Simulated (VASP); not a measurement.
A run of VASP 6.6.1 is set up as follows.

INCAR

```
SYSTEM = Ag16S7
ALGO = Fast
EDIFF = 1E-6
ENCUT = 520
GGA = PE
ISIF = 2
ISMEAR = 1
LASPH = .TRUE.
LCHARG = .FALSE.
LREAL = Auto
LWAVE = .FALSE.
NBANDS = 126
NELM = 60
PREC = Accurate
SIGMA = 0.15
```

File KPOINTS:

```
k-points
0
G
  2 3 2
  0 0 0
```

Contents of POSCAR:

```
Ag16S7
1.0
    8.2677762600      0.0000000000      0.0000000000
    0.0000000000      5.8107798500      0.0000000000
   -0.5362840900      0.0000000000      8.0339064900
Ag S
16 7
Direct
    0.3620535051      0.1215095079      0.2985663330
    0.3437222638      0.5963622938      0.2495053935
    0.2600967271      0.9778264100      0.6182777963
    0.0934270324      0.3391606722      0.7781860553
    0.0772828483      0.3174869893      0.4272852820
    0.1682141579      0.8913328561      0.0149025882
    0.3665186859      0.4357549357      0.5893228912
    0.3939245655      0.2149749315      0.9121866192
    0.8098567189      0.0232936032      0.3211360505
    0.8730313560      0.5596402004      0.1910981914
    0.6069390617      0.9501865744      0.7339046088
    0.6580717691      0.4607254223      0.8013870971
    0.6733025927      0.4420568437      0.4521431765
    0.5837794319      0.8312595081      0.0830450293
    0.9548873993      0.7240119414      0.5962965845
    0.8549568398      0.1122011188      0.9846532331
    0.1503117723      0.3177501209      0.1005849397
    0.0777952325      0.8134207666      0.3420268836
    0.3847282149      0.7054662379      0.8451132719
    0.5450451048     -0.1798743072      0.4214127964
    0.6283546914      0.3140103475      0.1300840384
    0.9092296051      0.7063871126      0.8883909725
    0.8332299823      0.1811827375      0.6317809407
```

Potentials or basis: VASP PAW PBE potentials, release 64 (Ag, S).

The run is started by

```bash
$ cat potpaw_PBE.64/Ag/POTCAR potpaw_PBE.64/S/POTCAR > POTCAR
$ mpirun -np 1 vasp_std > vasp.out
```

What does it give for the largest force?

0.048 eV/Å.

Predict the band gap on the k mesh.

0.26 eV, indirect (least direct gap 0.46 eV).

Estimate the pressure.

10.7 GPa.

Forces on the atoms (eV/Å):
```
Ag  -0.018 -0.016  0.006
Ag   0.010 -0.012 -0.006
Ag   0.003  0.012 -0.006
Ag  -0.001  0.008 -0.007
Ag   0.007  0.008  0.011
Ag  -0.008  0.004 -0.001
Ag  -0.010  0.002  0.002
Ag  -0.023  0.009  0.001
Ag   0.028  0.018 -0.014
Ag   0.000  0.000  0.001
Ag  -0.024  0.005 -0.001
Ag  -0.002  0.008  0.005
Ag   0.010 -0.013  0.013
Ag  -0.006  0.005 -0.002
Ag  -0.004  0.013  0.006
Ag  -0.011  0.003 -0.013
S    0.021 -0.009  0.008
S   -0.020 -0.024  0.002
S    0.030  0.020  0.002
S    0.020 -0.031 -0.031
S    0.023  0.000  0.001
S   -0.003 -0.001  0.003
S   -0.020 -0.008  0.020
```

Time and hardware: the PBE single point behind this (23 atoms in its input) took 26 min of wall time on one MPI rank of Intel Xeon Platinum 8375C (Ice Lake). The host was shared with other jobs, which can slow a run.
